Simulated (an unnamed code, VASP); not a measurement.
# Al37Ga12N48 (start site: Al_i (6-fold void)): VASP beside the unnamed code

One calculation is typed for both programs; each brings its own data sets. How far apart do they land? Of the first pair: The structure shown is the start of the unnamed-code relaxation below; VASP solves that cell, so the two are compared at the walk's first step.

Main program and level: unnamed code; plane waves, with VASP 6.6.1 beside it; PBEsol.

## (1) Set-up

The cell holds 97 atoms: 37 Al, 12 Ga and 48 N. Cell: a = 10.087 Å, b = 9.390 Å, c = 10.836 Å, α = 90.0°, β = 90.0°, γ = 90.0°. It derives from Al3GaN4 (Al3GaN4 (Pm)). Nearest the centre at fractional (0.409, 0.288, 0.022): Al37 at 0.05 Å, Al27 at 1.82 Å, N61 at 1.87 Å, Al23 at 1.87 Å, N56 at 1.91 Å, N75 at 2.07 Å, Al1 at 2.10 Å, Al29 at 2.49 Å.

## (2) the unnamed code: relaxation, PBEsol

The unnamed code runs on its default PAW (the set named soft_2) files.

The two programs are compared at the cell with which this relaxation starts, whose forces are those of its first step.

Input file input.yaml:

```yaml
crystal:
  lattice:
    - [10.08692036, 0.0, 0.00025278]
    - [0.0, 9.39015678, 0.0]
    - [-0.00644816, 0.0, 10.83601904]
  atoms:
    - { symbol: Al, position: [0.25011429, 0.16666667, 0.08366547] }
    - { symbol: Al, position: [0.00045975, 0.16666667, 0.41740262] }
    - { symbol: Al, position: [0.00054363, 0.0, 0.16584607] }
    - { symbol: Ga, position: [0.24970976, 0.0, 0.33310101] }
    - { symbol: "N", position: [0.05558729, 0.0, 0.33316331] }
    - { symbol: "N", position: [0.06122767, 0.16666667, 0.08357752] }
    - { symbol: "N", position: [0.31256195, 0.16666667, 0.42009678] }
    - { symbol: "N", position: [0.31159516, 0.0, 0.16314772] }
    - { symbol: Al, position: [0.25011429, 0.16666667, 0.58366547] }
    - { symbol: Al, position: [0.00045975, 0.16666667, 0.91740262] }
    - { symbol: Al, position: [0.00054363, 0.0, 0.66584607] }
    - { symbol: Ga, position: [0.24970976, 0.0, 0.83310101] }
    - { symbol: "N", position: [0.05558729, 0.0, 0.83316331] }
    - { symbol: "N", position: [0.06122767, 0.16666667, 0.58357752] }
    - { symbol: "N", position: [0.31256195, 0.16666667, 0.92009678] }
    - { symbol: "N", position: [0.31159516, 0.0, 0.66314772] }
    - { symbol: Al, position: [0.25011429, 0.5, 0.08366547] }
    - { symbol: Al, position: [0.00045975, 0.5, 0.41740262] }
    - { symbol: Al, position: [0.00054363, 0.33333333, 0.16584607] }
    - { symbol: Ga, position: [0.24970976, 0.33333333, 0.33310101] }
    - { symbol: "N", position: [0.05558729, 0.33333333, 0.33316331] }
    - { symbol: "N", position: [0.06122767, 0.5, 0.08357752] }
    - { symbol: "N", position: [0.31256195, 0.5, 0.42009678] }
    - { symbol: "N", position: [0.31159516, 0.33333333, 0.16314772] }
    - { symbol: Al, position: [0.25011429, 0.5, 0.58366547] }
    - { symbol: Al, position: [0.00045975, 0.5, 0.91740262] }
    - { symbol: Al, position: [0.00054363, 0.33333333, 0.66584607] }
    - { symbol: Ga, position: [0.24970976, 0.33333333, 0.83310101] }
    - { symbol: "N", position: [0.05558729, 0.33333333, 0.83316331] }
    - { symbol: "N", position: [0.06122767, 0.5, 0.58357752] }
    - { symbol: "N", position: [0.31256195, 0.5, 0.92009678] }
    - { symbol: "N", position: [0.31159516, 0.33333333, 0.66314772] }
    - { symbol: Al, position: [0.25011429, 0.83333333, 0.08366547] }
    - { symbol: Al, position: [0.00045975, 0.83333333, 0.41740262] }
    - { symbol: Al, position: [0.00054363, 0.66666667, 0.16584607] }
    - { symbol: Ga, position: [0.24970976, 0.66666667, 0.33310101] }
    - { symbol: "N", position: [0.05558729, 0.66666667, 0.33316331] }
    - { symbol: "N", position: [0.06122767, 0.83333333, 0.08357752] }
    - { symbol: "N", position: [0.31256195, 0.83333333, 0.42009678] }
    - { symbol: "N", position: [0.31159516, 0.66666667, 0.16314772] }
    - { symbol: Al, position: [0.25011429, 0.83333333, 0.58366547] }
    - { symbol: Al, position: [0.00045975, 0.83333333, 0.91740262] }
    - { symbol: Al, position: [0.00054363, 0.66666667, 0.66584607] }
    - { symbol: Ga, position: [0.24970976, 0.66666667, 0.83310101] }
    - { symbol: "N", position: [0.05558729, 0.66666667, 0.83316331] }
    - { symbol: "N", position: [0.06122767, 0.83333333, 0.58357752] }
    - { symbol: "N", position: [0.31256195, 0.83333333, 0.92009678] }
    - { symbol: "N", position: [0.31159516, 0.66666667, 0.66314772] }
    - { symbol: Al, position: [0.75011429, 0.16666667, 0.08366547] }
    - { symbol: Al, position: [0.50045975, 0.16666667, 0.41740262] }
    - { symbol: Al, position: [0.50054363, 0.0, 0.16584607] }
    - { symbol: Ga, position: [0.74970976, 0.0, 0.33310101] }
    - { symbol: "N", position: [0.55558729, 0.0, 0.33316331] }
    - { symbol: "N", position: [0.56122767, 0.16666667, 0.08357752] }
    - { symbol: "N", position: [0.81256195, 0.16666667, 0.42009678] }
    - { symbol: "N", position: [0.81159516, 0.0, 0.16314772] }
    - { symbol: Al, position: [0.75011429, 0.16666667, 0.58366547] }
    - { symbol: Al, position: [0.50045975, 0.16666667, 0.91740262] }
    - { symbol: Al, position: [0.50054363, 0.0, 0.66584607] }
    - { symbol: Ga, position: [0.74970976, 0.0, 0.83310101] }
    - { symbol: "N", position: [0.55558729, 0.0, 0.83316331] }
    - { symbol: "N", position: [0.56122767, 0.16666667, 0.58357752] }
    - { symbol: "N", position: [0.81256195, 0.16666667, 0.92009678] }
    - { symbol: "N", position: [0.81159516, 0.0, 0.66314772] }
    - { symbol: Al, position: [0.75011429, 0.5, 0.08366547] }
    - { symbol: Al, position: [0.50045975, 0.5, 0.41740262] }
    - { symbol: Al, position: [0.50054363, 0.33333333, 0.16584607] }
    - { symbol: Ga, position: [0.74970976, 0.33333333, 0.33310101] }
    - { symbol: "N", position: [0.55558729, 0.33333333, 0.33316331] }
    - { symbol: "N", position: [0.56122767, 0.5, 0.08357752] }
    - { symbol: "N", position: [0.81256195, 0.5, 0.42009678] }
    - { symbol: "N", position: [0.81159516, 0.33333333, 0.16314772] }
    - { symbol: Al, position: [0.75011429, 0.5, 0.58366547] }
    - { symbol: Al, position: [0.50045975, 0.5, 0.91740262] }
    - { symbol: Al, position: [0.50054363, 0.33333333, 0.66584607] }
    - { symbol: Ga, position: [0.74970976, 0.33333333, 0.83310101] }
    - { symbol: "N", position: [0.55558729, 0.33333333, 0.83316331] }
    - { symbol: "N", position: [0.56122767, 0.5, 0.58357752] }
    - { symbol: "N", position: [0.81256195, 0.5, 0.92009678] }
    - { symbol: "N", position: [0.81159516, 0.33333333, 0.66314772] }
    - { symbol: Al, position: [0.75011429, 0.83333333, 0.08366547] }
    - { symbol: Al, position: [0.50045975, 0.83333333, 0.41740262] }
    - { symbol: Al, position: [0.50054363, 0.66666667, 0.16584607] }
    - { symbol: Ga, position: [0.74970976, 0.66666667, 0.33310101] }
    - { symbol: "N", position: [0.55558729, 0.66666667, 0.33316331] }
    - { symbol: "N", position: [0.56122767, 0.83333333, 0.08357752] }
    - { symbol: "N", position: [0.81256195, 0.83333333, 0.42009678] }
    - { symbol: "N", position: [0.81159516, 0.66666667, 0.16314772] }
    - { symbol: Al, position: [0.75011429, 0.83333333, 0.58366547] }
    - { symbol: Al, position: [0.50045975, 0.83333333, 0.91740262] }
    - { symbol: Al, position: [0.50054363, 0.66666667, 0.66584607] }
    - { symbol: Ga, position: [0.74970976, 0.66666667, 0.83310101] }
    - { symbol: "N", position: [0.55558729, 0.66666667, 0.83316331] }
    - { symbol: "N", position: [0.56122767, 0.83333333, 0.58357752] }
    - { symbol: "N", position: [0.81256195, 0.83333333, 0.92009678] }
    - { symbol: "N", position: [0.81159516, 0.66666667, 0.66314772] }
    - { symbol: Al, position: [0.408744, 0.288057, 0.022429] }
  host:
    repeats: [2, 3, 2]
    atoms:
      - { symbol: Al, position: [0.50022857, 0.5, 0.16733093] }
      - { symbol: Al, position: [0.00091951, 0.5, 0.83480524] }
      # ... 6 more atoms of the perfect host
basis:
  ecutwfc: 420
  xc_grid: 2
hamiltonian:
  xc: pbesol
kpoints:
  mp_grid: { grid: [1, 1, 1], shift: [0.25, 0.25, 0.25] }
magnetization:
  spin_polarized: true
  initial_magnetization: 1
  spin_locking: { lock_magnetization: hard }
scf:
  occupations: { method: fixed }
  max_iter: 100
output:
  forces: true
  charged_corrections:
    epsilon: [4.99, 4.79, 4.8]
    static_epsilon: [9.98, 8.63, 8.67]
    defect_position: [0.408744, 0.288057, 0.022429]
relax:
  f_tol: 0.02
  max_steps: 80
  random_displacement: { amplitude: 0.05, seed: 7418 }
checkpoint:
  write: "../q0_M1.relax.run"
  compress: false
  write_wavefunctions: true
  write_every: 100000
```

Launch:

```
$ dft run input.yaml --threads 4 --pin off --max-ram 14131MiB --backend cpu --events-out ev --progress --plain --runs-dir out
```

Numbers of over 12 decimals in the logs are rounded to 6 here.

The program printed:

```text
Engine: dft, aarch64-unknown-linux-gnu
Pseudopotentials: kind: paw
Pseudopotential: Al, paw, valence charge 3, recommended cutoff 420 eV (normal), Al.paw
Pseudopotential: Ga, paw, valence charge 13, recommended cutoff 420 eV (normal), Ga.paw
Pseudopotential: N, paw, valence charge 5, recommended cutoff 420 eV (normal), N.paw
Functional definition: PBEsol
  exchange = pbesol_x
  correlation = pbesol_c
Crystal: 97 atoms, lattice volume = 1026.364 Å³
Basis set: ecut = 420 eV, 20007 PW (Γ), exchange–correlation on 144×128×150 points (8 copies of the dense FFT grid, shifted against one another)
Bands: 351, of which v1, the nominal top of the filled ones, is band 254 counted from 1 (253 counted from 0)
Symmetry: 1 space group operations
k-points: 1
Non-local potential: Al, projectors of the file, l = 0: 2, l = 1: 2, l = 2: 1
Non-local potential: Ga, projectors of the file, l = 0: 2, l = 1: 2, l = 2: 3, l = 3: 1
Non-local potential: N, projectors of the file, l = 0: 2, l = 1: 2, l = 2: 1
PAW form: soft (Blöchl's): semilocal exchange-correlation on the pseudo side does not see the compensation charge
PAW frozen core: Al, regenerated for the run's functional, and the local potential with it (the file was generated under x = pbe(κ = 0.804, μ = 0.219515), c = pbe(β = 0.066725))
PAW frozen core: Ga, regenerated for the run's functional, and the local potential with it (the file was generated under x = pbe(κ = 0.804, μ = 0.219515), c = pbe(β = 0.066725))
PAW frozen core: N, regenerated for the run's functional, and the local potential with it (the file was generated under x = pbe(κ = 0.804, μ = 0.219515), c = pbe(β = 0.066725))
PAW one-centre angular grid: Al, 110 points (default); XC on 64 Gauss nodes
PAW one-centre angular grid: Ga, 590 points (default); XC on 64 Gauss nodes
PAW one-centre angular grid: N, 110 points (default); XC on 64 Gauss nodes
Initial density: superposition of atomic densities (chi_scale 0.1, normalization cell, long waves kept (reshape's long-wave potential 0.23 eV rms))
Starting moments: Σ|m| = 1 μB on 97 of 97 sites
Initial wavefunctions: pseudopotential atomic-orbital guess
Functional: x = pbesol(κ = 0.804, μ = 0.123457), c = pbesol(β = 0.046)
SCF iter   1: F=—  HF=-82647.808667 eV  |F-HF|=—  |Δ(HF+E_count)|=         —  Δρ=6.12e-2 (↑6.09e-2 ↓6.12e-2)  dr2=1.73e2  dr2_m=9.42e-2  M=1.000 μB ∫|m|=1.011 μB  β_m=0.30  ethr=3.10e-3  ⟨swp⟩=5.0  Hψ=2340  notcnv=0  defer=188
preconditioner: auto → Resta (q_TF=auto, 2.426 Å⁻¹)  ε∞=3.8  [insulator: Δε(μ)=0.357 eV  Ē_g=15.721 eV  n_scr=252 (ndim 8)  ℏωp=26.1 eV  f_vac=0.000  ε∞_Penn≈3.8]
spin=Collinear: Resta preconditioning applied to the charge; magnetization (m = ρ↑ − ρ↓) channel mixes plain (no charge-response kernel on spin).
SCF iter   2: F=—  HF=-82608.559032 eV  |F-HF|=—  |Δ(HF+E_count)|=    3.92e1  Δρ=3.25e-2 (↑3.21e-2 ↓3.25e-2)  dr2=4.72e1  dr2_m=3.57e-2  M=1.000 μB ∫|m|=1.013 μB  β_m=0.45  ethr=3.10e-3  ⟨swp⟩=3.0  Hψ=1239  notcnv=0  defer=190
SCF iter   3: F=—  HF=-82594.523330 eV  |F-HF|=—  |Δ(HF+E_count)|=    1.40e1  Δρ=1.23e-2 (↑1.21e-2 ↓1.23e-2)  dr2=3.89e0  dr2_m=1.80e-3  M=1.000 μB ∫|m|=1.032 μB  β_m=0.67  ethr=3.10e-3  ⟨swp⟩=3.0  Hψ=1400  notcnv=0  defer=189
SCF iter   4: F=—  HF=-82593.553313 eV  |F-HF|=—  |Δ(HF+E_count)|=   9.70e-1  Δρ=2.75e-3 (↑2.75e-3 ↓2.02e-3)  dr2=2.82e-1  dr2_m=6.44e-3  M=1.000 μB ∫|m|=1.056 μB  β_m=0.64  ethr=7.67e-4  ⟨swp⟩=3.0  Hψ=1185  notcnv=0  defer=188
SCF iter   5: F=—  HF=-82593.541477 eV  |F-HF|=—  |Δ(HF+E_count)|=   1.18e-2  Δρ=9.49e-4 (↑9.49e-4 ↓9.17e-4)  dr2=2.47e-2  dr2_m=8.64e-5  M=1.000 μB ∫|m|=1.059 μB  β_m=0.76  ethr=5.55e-5  ⟨swp⟩=3.5  Hψ=1035  notcnv=0  defer=191
SCF iter   6: F=—  HF=-82593.548534 eV  |F-HF|=—  |Δ(HF+E_count)|=   7.06e-3  Δρ=4.07e-4 (↑4.07e-4 ↓3.80e-4)  dr2=6.44e-3  dr2_m=3.18e-5  M=1.000 μB ∫|m|=1.061 μB  β_m=0.71  ethr=4.87e-6  ⟨swp⟩=3.0  Hψ=1031  notcnv=0  defer=191
SCF iter   7: F=—  HF=-82593.548088 eV  |F-HF|=—  |Δ(HF+E_count)|=   4.46e-4  Δρ=9.63e-5 (↑9.41e-5 ↓9.63e-5)  dr2=3.34e-4  dr2_m=6.81e-7  M=1.000 μB ∫|m|=1.062 μB  β_m=0.73  ethr=1.27e-6  ⟨swp⟩=2.0  Hψ=1213  notcnv=0  defer=191
SCF iter   8: F=—  HF=-82593.548134 eV  |F-HF|=—  |Δ(HF+E_count)|=   4.57e-5  Δρ=3.99e-5 (↑3.99e-5 ↓3.95e-5)  dr2=6.40e-5  dr2_m=1.96e-7  M=1.000 μB ∫|m|=1.062 μB  β_m=0.78  ethr=6.59e-8  ⟨swp⟩=2.0  Hψ=1023  notcnv=0  defer=191
SCF iter   9: F=—  HF=-82593.548147 eV  |F-HF|=—  |Δ(HF+E_count)|=   1.30e-5  Δρ=2.01e-5 (↑2.01e-5 ↓1.99e-5)  dr2=1.70e-5  dr2_m=4.50e-8  M=1.000 μB ∫|m|=1.061 μB  β_m=0.75  ethr=1.26e-8  ⟨swp⟩=2.0  Hψ=1023  notcnv=0  defer=191
SCF iter  10: F=-82593.548146 eV  HF=-82593.548146 eV  |F-HF|=2.66e-7  |Δ(HF+E_count)|=   5.30e-7  Δρ=4.20e-6 (↑4.12e-6 ↓4.20e-6)  dr2=7.49e-7  dr2_m=1.75e-9  M=1.000 μB ∫|m|=1.061 μB  ethr=1.97e-9  ⟨swp⟩=3.0  Hψ=1724  notcnv=0
[...]
--- Relaxed structure (20 steps of the walk, 18 accepted, 0 SCFs on fresh bases) ---
  F+E_penalty+E_count = -82603.95251772 eV   max|allowed force component| = 1.938e-2 eV/Å
  atoms:
    - { symbol: Al, position: [0.217669, 0.140245, 0.085475] }
    - { symbol: Al, position: [0.00127383, 0.164157, 0.418638] }
    - { symbol: Al, position: [-0.00543614, -0.010452, 0.169592] }
    - { symbol: Ga, position: [0.251667, -0.00151385, 0.335683] }
    - { symbol: N, position: [0.058012, -0.0017191, 0.333644] }
    - { symbol: N, position: [0.036390, 0.151479, 0.078338] }
    - { symbol: N, position: [0.314644, 0.168534, 0.417414] }
    - { symbol: N, position: [0.312152, -0.00125876, 0.165283] }
    - { symbol: Al, position: [0.252250, 0.165572, 0.581795] }
    - { symbol: Al, position: [-0.00392369, 0.162485, 0.910167] }
    - { symbol: Al, position: [0.00075655, -0.00186767, 0.664397] }
    - { symbol: Ga, position: [0.249604, -0.000373823, 0.834426] }
    - { symbol: N, position: [0.055479, -0.00330197, 0.830691] }
    - { symbol: N, position: [0.064115, 0.164562, 0.583961] }
    - { symbol: N, position: [0.314158, 0.172246, 0.931387] }
    - { symbol: N, position: [0.312764, 0.000556222, 0.664721] }
    - { symbol: Al, position: [0.218151, 0.523898, 0.087343] }
    - { symbol: Al, position: [0.00120004, 0.501028, 0.418766] }
    - { symbol: Al, position: [0.015540, 0.332127, 0.164744] }
    - { symbol: Ga, position: [0.246114, 0.332598, 0.330156] }
    - { symbol: N, position: [0.050430, 0.332649, 0.339231] }
    - { symbol: N, position: [0.037082, 0.513324, 0.078760] }
    - { symbol: N, position: [0.314651, 0.496915, 0.417249] }
    - { symbol: N, position: [0.223166, 0.331403, 0.151198] }
    - { symbol: Al, position: [0.252217, 0.499418, 0.581590] }
    - { symbol: Al, position: [-0.00284571, 0.502033, 0.910339] }
    - { symbol: Al, position: [0.0016455, 0.332413, 0.662223] }
    - { symbol: Ga, position: [0.245975, 0.332320, 0.825893] }
    - { symbol: N, position: [0.055466, 0.332173, 0.831660] }
    - { symbol: N, position: [0.064175, 0.500281, 0.584117] }
    - { symbol: N, position: [0.311977, 0.494286, 0.931317] }
    - { symbol: N, position: [0.314080, 0.332610, 0.661924] }
    - { symbol: Al, position: [0.253211, 0.832985, 0.084475] }
    - { symbol: Al, position: [0.00101769, 0.832553, 0.418665] }
    - { symbol: Al, position: [-0.00502968, 0.675502, 0.169836] }
    - { symbol: Ga, position: [0.251654, 0.667073, 0.335966] }
    - { symbol: N, position: [0.058042, 0.666844, 0.333924] }
    - { symbol: N, position: [0.064907, 0.832409, 0.083019] }
    - { symbol: N, position: [0.313990, 0.832829, 0.422960] }
    - { symbol: N, position: [0.311787, 0.666961, 0.165334] }
    - { symbol: Al, position: [0.251393, 0.832557, 0.585883] }
    - { symbol: Al, position: [0.00021971, 0.832275, 0.917734] }
    - { symbol: Al, position: [0.00134573, 0.666768, 0.664717] }
    - { symbol: Ga, position: [0.250912, 0.665820, 0.834085] }
    - { symbol: N, position: [0.057308, 0.667713, 0.831122] }
    - { symbol: N, position: [0.063117, 0.832487, 0.583286] }
    - { symbol: N, position: [0.313514, 0.832531, 0.920430] }
    - { symbol: N, position: [0.312870, 0.664283, 0.664482] }
    - { symbol: Al, position: [0.770079, 0.160103, 0.082649] }
    - { symbol: Al, position: [0.503438, 0.167725, 0.414647] }
    - { symbol: Al, position: [0.504142, 0.00154773, 0.165681] }
    - { symbol: Ga, position: [0.748397, -0.00227985, 0.334461] }
[...]
- { symbol: Al, position: [0.750384, 0.164944, 0.582562] }
    - { symbol: Al, position: [0.515008, 0.168032, 0.921179] }
    - { symbol: Al, position: [0.501622, -0.000188976, 0.665603] }
    - { symbol: Ga, position: [0.749272, -0.00254484, 0.831656] }
[...]
- { symbol: Ga, position: [0.762959, 0.332528, 0.336531] }
[...]
- { symbol: Al, position: [0.503830, 0.332830, 0.663284] }
    - { symbol: Ga, position: [0.752808, 0.332770, 0.827722] }
[...]
- { symbol: Al, position: [0.745056, 0.832420, 0.084264] }
    - { symbol: Al, position: [0.501329, 0.832770, 0.418247] }
    - { symbol: Al, position: [0.503644, 0.663601, 0.165317] }
    - { symbol: Ga, position: [0.748430, 0.667407, 0.334435] }
    - { symbol: N, position: [0.554892, 0.666781, 0.333480] }
    - { symbol: N, position: [0.557303, 0.832836, 0.083756] }
    - { symbol: N, position: [0.813431, 0.832634, 0.421562] }
    - { symbol: N, position: [0.812424, 0.673985, 0.167730] }
    - { symbol: Al, position: [0.750373, 0.832508, 0.583677] }
    - { symbol: Al, position: [0.501083, 0.832696, 0.917493] }
    - { symbol: Al, position: [0.501801, 0.665392, 0.665208] }
    - { symbol: Ga, position: [0.749241, 0.667485, 0.831634] }
    - { symbol: N, position: [0.555157, 0.666329, 0.832176] }
    - { symbol: N, position: [0.561747, 0.832630, 0.584174] }
    - { symbol: N, position: [0.812022, 0.832414, 0.921518] }
    - { symbol: N, position: [0.812527, 0.666403, 0.662601] }
    - { symbol: Al, position: [0.364788, 0.333130, 0.041652] }
```

Run time: 12 min. Hardware: 4 threads of Arm Neoverse V1, shared host; peak memory 3.8 GiB.

Reading the cycles: dr2 is the Hartree energy of the density residual (eV), the measure of convergence; HF is the Harris–Foulkes estimate of the energy, which meets the free energy F at convergence.

(Part 1 of 2 ends here.)

[Lines on the potential files, build, host, timing and source positions are cut from VASP's logs without a mark.]

[Logs are printed without paths, hosts, clocks, repeated set-up lines and the standing remarks that a program may print on its own settings, such as how far it seeks lower states.]

[Hosts, paths, dates, database ids (printed as entryN), source tags and the programs' standing remarks are cut or masked in the printed files.]

[VASP runs that did not converge can be left out without a line of their own.]
